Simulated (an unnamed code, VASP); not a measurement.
# NiTe2: VASP beside the unnamed code, part 2 of 2

Aim: how closely do two programs agree when they are given the same cell, functional and k mesh? The cell is taken from a series of VASP runs on this material, whose earlier steps may have relaxed, scaled or displaced it; both programs get it as it stands.

VASP 6.6.1 and the unnamed code.

So far: The starting structure; VASP: zone-centre phonons, PBE, DFT+U.

## Step 3: unnamed code: zone-centre phonons, PBE, DFT+U

Level of this step: the unnamed code beside VASP: Kohn-Sham DFT, plane waves, PBE, DFT+U (unnamed code).

The unnamed code runs on its default PAW (the set named soft_2) files.

The same cell, functional, mesh and smearing now go to the unnamed code, which takes its cutoff from its data sets.

File input.yaml:

```yaml
crystal:
  lattice:
    - [3.8799340579, 0.0, 0.0]
    - [-1.939967029, 3.3601214591, 0.0]
    - [0.0, 0.0, 5.3380580004]
  atoms:
    - { symbol: Te, position: [0.6666666667, 0.3333333333, 0.7499972745] }
    - { symbol: Te, position: [0.3333333333, 0.6666666667, 0.2500027255] }
    - { symbol: Ni, position: [0.0, 0.0, 0.0], spin: 1.0 }
hamiltonian:
  xc: pbe
  pseudopotentials: { kind: paw }
  hubbard: { sites: [{ species: Ni, l: d, u_eff: 6.2 }] }
magnetization:
  spin_polarized: true
kpoints:
  mp_grid: { grid: [10, 10, 6] }
scf:
  occupations: { method: gaussian, width: 0.05 }
phonons:
  method: dfpt
  qpoints: [[0, 0, 0]]
```

Command:

```console
$ dft run input.yaml --threads 4 --pin off --max-ram 9216MiB --backend cpu --events-out ev --progress --plain --runs-dir out
```

Numbers of over 12 decimals in the logs are rounded to 6 here.

Output:

```text
Te: projections on atomic orbitals take those of the free atom [Kr] 4d10 5s2 5p4, of charge +0.00 (hamiltonian.pseudopotentials.projection_atoms); the dataset's partial waves leave at most 7.8e-6 of an orbital's norm unspanned inside its sphere
Ni: projections on atomic orbitals take those of the free atom [Ne] 3s2 3p6 3d8 4s2, of charge +0.00 (hamiltonian.pseudopotentials.projection_atoms); the dataset's partial waves leave at most 1.6e-6 of an orbital's norm unspanned inside its sphere
Engine: dft, aarch64-unknown-linux-gnu
Pseudopotentials: kind: paw
Pseudopotential: Te, paw, valence charge 16, recommended cutoff 420 eV (normal), Te.paw
Pseudopotential: Ni, paw, valence charge 18, recommended cutoff 420 eV (normal), Ni.paw
Functional definition: PBE
  parameter kappa = 0.804
  parameter beta = 0.066725
  exchange = pbe_x(kappa = kappa, mu = beta*pi^2/3)
  correlation = pbe_c(beta = beta)
Crystal: 3 atoms, lattice volume = 69.593 Å³
Basis set: ecut = 420 eV, 1373 PW (Γ), exchange–correlation on 54×54×72 points (8 copies of the dense FFT grid, shifted against one another)
Bands: 31, of which v1, the nominal top of the filled ones, is band 25 counted from 1 (24 counted from 0)
Symmetry: 12 space group operations
Space group: P-3m1 (ITA 164), of the structure as read, at distance tolerance 4.1e-5 Å
Magnetic group: BNS 164.85 (UNI 1315), of the structure as read, at distance tolerance 4.1e-5 Å
k-points: 72 of 600
Non-local potential: Te, projectors of the file, l = 0: 2, l = 1: 2, l = 2: 2, l = 3: 2
Non-local potential: Ni, projectors of the file, l = 0: 3, l = 1: 2, l = 2: 3, l = 3: 1
PAW form: soft (Blöchl's): semilocal exchange-correlation on the pseudo side does not see the compensation charge
PAW one-centre angular grid: Te, 590 points (default); XC on 64 Gauss nodes
PAW one-centre angular grid: Ni, 590 points (default); XC on 64 Gauss nodes
Initial density: superposition of atomic densities (chi_scale 0.1, normalization cell)
Starting moments: Σ|m| = 1 μB on 1 of 3 sites
Initial wavefunctions: pseudopotential atomic-orbital guess
Functional: x = pbe(κ = 0.804, μ = 0.219515), c = pbe(β = 0.066725)
SCF 1 converged in 34 iterations: F = -19797.638164 eV  dr2 = 4.70e-10
  greatest PAW one-centre occupation: 1.002 electrons in one spin orbital (limit 2), on the Ni atom at site 2 (counted from 0), in its partial waves of l = 1
k-points: 172 of 600 (irreducible under 2 space group operations, time reversal used)
Initial density: read from a saved state, or passed on in memory by an earlier SCF of this step, an earlier step, the calling program or the single point that the run made first
Stability of the state it starts from, as read at its close in the collinear treatment: not read negative (Ritz values of 1 − χ₀K, real part plus size of imaginary part, from 0.19 to 0.24, by its mixing steps under the symmetry group of the SCF that read it); its run was given moments
Starting moments: Σ|m| = 1 μB on 1 of 3 sites; this step starts from the density that it was given
iter 1 solved again at ethr=1.35e-7 eV; its pass at ethr=3.10e-3 eV (dr2=6.74e-5 eV) is discarded
SCF iter   1: F=—  HF=-19797.638163 eV  |F-HF|=—  |Δ(HF+E_count)|=         —  Δρ=8.09e-7 (↑6.65e-7 ↓8.09e-7)  dr2=7.57e-10  dr2_m=1.83e-10  M=0.440 μB ∫|m|=0.810 μB  β_m=0.30  ethr=1.35e-7  ⟨swp⟩=3.9  Hψ=73933  notcnv=0
eigensolver tolerance schedule: the retry pair's looser diagonalisation over-reported the residual by 89063.14 of it (diagonalisation noise at an unbounded share of the residual, at the tolerance the schedule requests for it); recorded, not acted on — ethr = c·dr2/N_el stays at c = 1.0e-1
preconditioner: auto → Kerker (q_TF=auto, 2.582 Å⁻¹)  [metal: Δε(μ)=0.017 eV  Ē_g=9.454 eV  σ=0.050 eV  W_gap=0.19  n_scr=22 (ndim 8)  ℏωp=20.9 eV  f_vac=0.012  D(μ)=1.05/eV (n_scr^D=2)]
spin=Collinear: Kerker preconditioning applied to the charge; magnetization (m = ρ↑ − ρ↓) channel mixes plain (no charge-response kernel on spin).
SCF iter   2: F=—  HF=-19797.638164 eV  |F-HF|=—  |Δ(HF+E_count)|=   1.31e-6  Δρ=7.15e-7 (↑7.15e-7 ↓5.93e-7)  dr2=4.45e-10  dr2_m=1.22e-10  M=0.440 μB ∫|m|=0.810 μB  β_m=0.45  ethr=1.51e-12  ⟨swp⟩=4.0  Hψ=30200  notcnv=0
SCF iter   3: F=—  HF=-19797.638164 eV  |F-HF|=—  |Δ(HF+E_count)|=  2.11e-10  Δρ=6.91e-7 (↑3.06e-7 ↓6.91e-7)  dr2=2.20e-10  dr2_m=1.18e-10  M=0.440 μB ∫|m|=0.810 μB  β_m=0.63  ethr=1.00e-12  ⟨swp⟩=2.0  Hψ=12521  notcnv=0
SCF iter   4: F=—  HF=-19797.638164 eV  |F-HF|=—  |Δ(HF+E_count)|=  1.82e-10  Δρ=4.36e-7 (↑4.36e-7 ↓2.96e-7)  dr2=1.56e-10  dr2_m=3.89e-11  M=0.440 μB ∫|m|=0.810 μB  β_m=0.80  ethr=1.00e-12  ⟨swp⟩=2.1  Hψ=13026  notcnv=0
SCF iter   5: F=—  HF=-19797.638164 eV  |F-HF|=—  |Δ(HF+E_count)|=  1.82e-10  Δρ=7.87e-7 (↑2.51e-7 ↓7.87e-7)  dr2=5.44e-10  dr2_m=4.85e-11  M=0.440 μB ∫|m|=0.810 μB  β_m=0.90  ethr=1.00e-12  ⟨swp⟩=2.0  Hψ=13152  notcnv=0  recentre
SCF iter   6: F=—  HF=-19797.638164 eV  |F-HF|=—  |Δ(HF+E_count)|=  5.82e-11  Δρ=2.42e-7 (↑2.42e-7 ↓1.57e-7)  dr2=6.85e-11  dr2_m=7.81e-12  M=0.440 μB ∫|m|=0.810 μB  β_m=0.88  ethr=1.00e-12  ⟨swp⟩=2.0  Hψ=12744  notcnv=0
SCF iter   7: F=—  HF=-19797.638164 eV  |F-HF|=—  |Δ(HF+E_count)|=  2.91e-11  Δρ=1.06e-7 (↑1.06e-7 ↓6.00e-8)  dr2=1.49e-11  dr2_m=4.85e-13  M=0.440 μB ∫|m|=0.810 μB  β_m=0.92  ethr=1.00e-12  ⟨swp⟩=1.0  Hψ=10664  notcnv=0
SCF iter   8: F=-19797.638164 eV  HF=-19797.638164 eV  |F-HF|=0.00e0  |Δ(HF+E_count)|=  7.28e-12  Δρ=5.14e-8 (↑1.35e-8 ↓5.14e-8)  dr2=1.08e-12  dr2_m=6.55e-13  M=0.440 μB ∫|m|=0.810 μB  ethr=1.00e-12  ⟨swp⟩=5.1  Hψ=41373  notcnv=0
SCF 2 converged in 8 iterations: F = -19797.638164 eV  dr2 = 1.08e-12
DFPT response loops at Γ: preconditioner auto → Kerker (q_TF=auto, 2.582 Å⁻¹) (partly filled bands, converged f_vac=0.012); β = 1.00, the filter's whole step (`scf.mixing.beta` (0.30) is not read by the response loops under this deck's `scf.mixing.preconditioner`; to damp them name `kerker` or `kerker_dos`, under which they read `scf.mixing.beta`, and type it under 1.00, their step now; both keys bind the ground state too); Broyden in place of MSR1
SCF converged after 8 iterations
Magnetization: 0.4401 μB (25.2201 up, 24.7799 down)
Absolute magnetization: 0.8135 μB (∫|ρ↑−ρ↓|, with the PAW one-centre terms)
Spin contamination: 0.1367 ħ² per cell (⟨S²⟩ above its minimum at these occupations)
Per-site moments (μB) at R_I (Å): [(-0.041928, 1.075584), (-0.041928, 1.075584), (0.586561, 1.075584)]
Free energy (F): -19797.638164 eV
Harris-Foulkes:  -19797.638164 eV  (|F-HF|=0.00e0)
Internal energy: -19797.636855 eV  (E = F + TS)
E sigma→0 (E₀):  -19797.637509 eV
Entropy (-TS):   -0.001309 eV (-0.436 meV/atom)
Fermi energy:    11.813341 eV
--- Per-component energies (eV) ---
  E_band       = -839.801941
  E_kinetic    = 646.689353
  E_local      = -7105.032563  (includes V_loc(G=0)·N_el)
  E_nonlocal   = 24.009402
  E_hartree    = 3616.915869
  E_xc         = -333.063306
  E_vxc        = -317.272747  (∫ρ·V_xc dr)
  E_hubbard    = 2.366193  (on-site DFT+U / exact-exchange correction)
  E_vhub       = -22.969502  (the Hubbard potential's part of the band-sum identity)
  E_paw        = -10962.197981  (= ΣΔE_a)
  E_vpaw       = -1299.057715  (= ΣTr[D̂ρ^β])
  E_aug_tail   = 0.000177  (compensation charges beyond the density's cutoff)
  E_ewald      = -5687.323999
  E_smearing   = -0.001309  (= −TS)
  E_closure    = -0.000000  (closes the sum)
  Σ components = -19797.638164   (vs F -19797.638164, Δ=0.00e0)
--- Band table (eV; the first three rows and the last of 344) ---
  k-point 0 ↑: bands = [... 21 lower, 8.4600, 12.2789, 12.2789, 12.3635, 12.3635, 14.1655, 15.5862, 17.3769, ... 2 higher]
  k-point 1 ↑: bands = [... 21 lower, 8.5737, 12.0071, 12.0071, 12.6829, 12.6829, 13.4570, 15.7569, 17.6539, ... 2 higher]
  k-point 2 ↑: bands = [... 21 lower, 9.1032, 11.7972, 11.7972, 11.9799, 12.9968, 12.9968, 16.2347, 17.6811, ... 2 higher]
  k-point 171 ↓: bands = [... 21 lower, 8.6994, 9.3683, 9.7418, 10.3001, 12.4555, 13.1192, 16.3402, 17.6516, ... 2 higher]
Occupation matrices written to <dir>
--- Phonons (Γ-DFPT): 4 representative perturbations + reference, on 172 of 600 k-points (Σ response iterations 39) ---
  k mesh reduced under 2 symmetry operations, with k and −k counted as one. Each operation leaves every solved perturbation unchanged. A smaller set is not considered because the run has a Hubbard term
  ASR residual: 9.485e-5 → 0.000e0 eV/Å²; symmetrization residual: 5.912e-5 eV/Å²
  ASR residual per site (eV/Å²): 9.49e-5 9.49e-5 3.22e-5
  Γ frequencies (cm⁻¹): 0.00 0.00 0.00 84.73 84.73 113.00 206.04 215.08 215.08
  non-analytic LO–TO correction: not included (Born effective charges unavailable; polar crystals: no LO–TO splitting at Γ)
--- Phonons (arbitrary-q DFPT): 1 explicit q-point ---
  q = [0, 0, 0] (of the zone-centre solve; hermiticity 1.21e-5, symmetrization 2.06e-6): -0.00 0.00 0.00 84.73 84.73 113.00 206.04 215.08 215.08
  sum rule: each row above includes the acoustic sum rule's correction from the zone centre's row sums; it moved no ω² by more than (0.45 cm⁻¹)²
```

The job ended after 3.9 min (4 threads of Arm Neoverse V1, shared host; peak memory 2 GiB).

## Step 4: Side by side

Known differences besides the potentials themselves: U acts on the PAW sphere in VASP and on atomic orbitals in the unnamed code, so only states and trends compare; the data sets hold 50 valence electrons in the unnamed code (default PAW (the set named soft_2) files) and 22 in VASP; the cutoff is 420 eV in the unnamed code and 450 eV in VASP; VASP uses finite displacements, the unnamed code perturbation theory. Total energies have different zeros and are not compared.

Compared:

| quantity | unnamed code | VASP | difference |
| --- | --- | --- | --- |
| optical mode 1 to 2 (cm⁻¹) | 84.7 | 65.8 | +28.84 % |
| optical mode 3 (cm⁻¹) | 113.0 | 104.3 | +8.36 % |
| optical mode 4 (cm⁻¹) | 206.0 | 197.8 | +4.15 % |
| optical mode 5 to 6 (cm⁻¹) | 215.1 | 204.2 | +5.34 % |

Modes are paired by rising frequency and degeneracy, not by their patterns, so a pair may still set unlike modes beside each other.

## Step 5: Outcome

| Property | Result |
| --- | --- |
| r.m.s. difference of the optical zone-centre modes, each program's sorted by frequency (zone-centre phonons, PBE, DFT+U) | 14 cm⁻¹ |
| difference in optical mode 1 to 2 (zone-centre phonons, PBE, DFT+U) | +28.8 % |

The r.m.s. difference of the optical zone-centre modes, each program's sorted by frequency is 14 cm⁻¹ (zone-centre phonons, PBE, DFT+U). Among the rows given in per cent, the largest difference of the zone-centre phonons, PBE, DFT+U pair is in optical mode 1 to 2, +28.8 %. How closely two codes agree says nothing of how well the functional describes the real material.

[Lines on the potential files, build, host, timing and source positions are cut from VASP's logs without a mark.]

[Logs are printed without paths, hosts, clocks, repeated set-up lines and the standing remarks that a program may print on its own settings, such as how far it seeks lower states.]

[Hosts, paths, dates, database ids (printed as entryN), source tags and the programs' standing remarks are cut or masked in the printed files.]
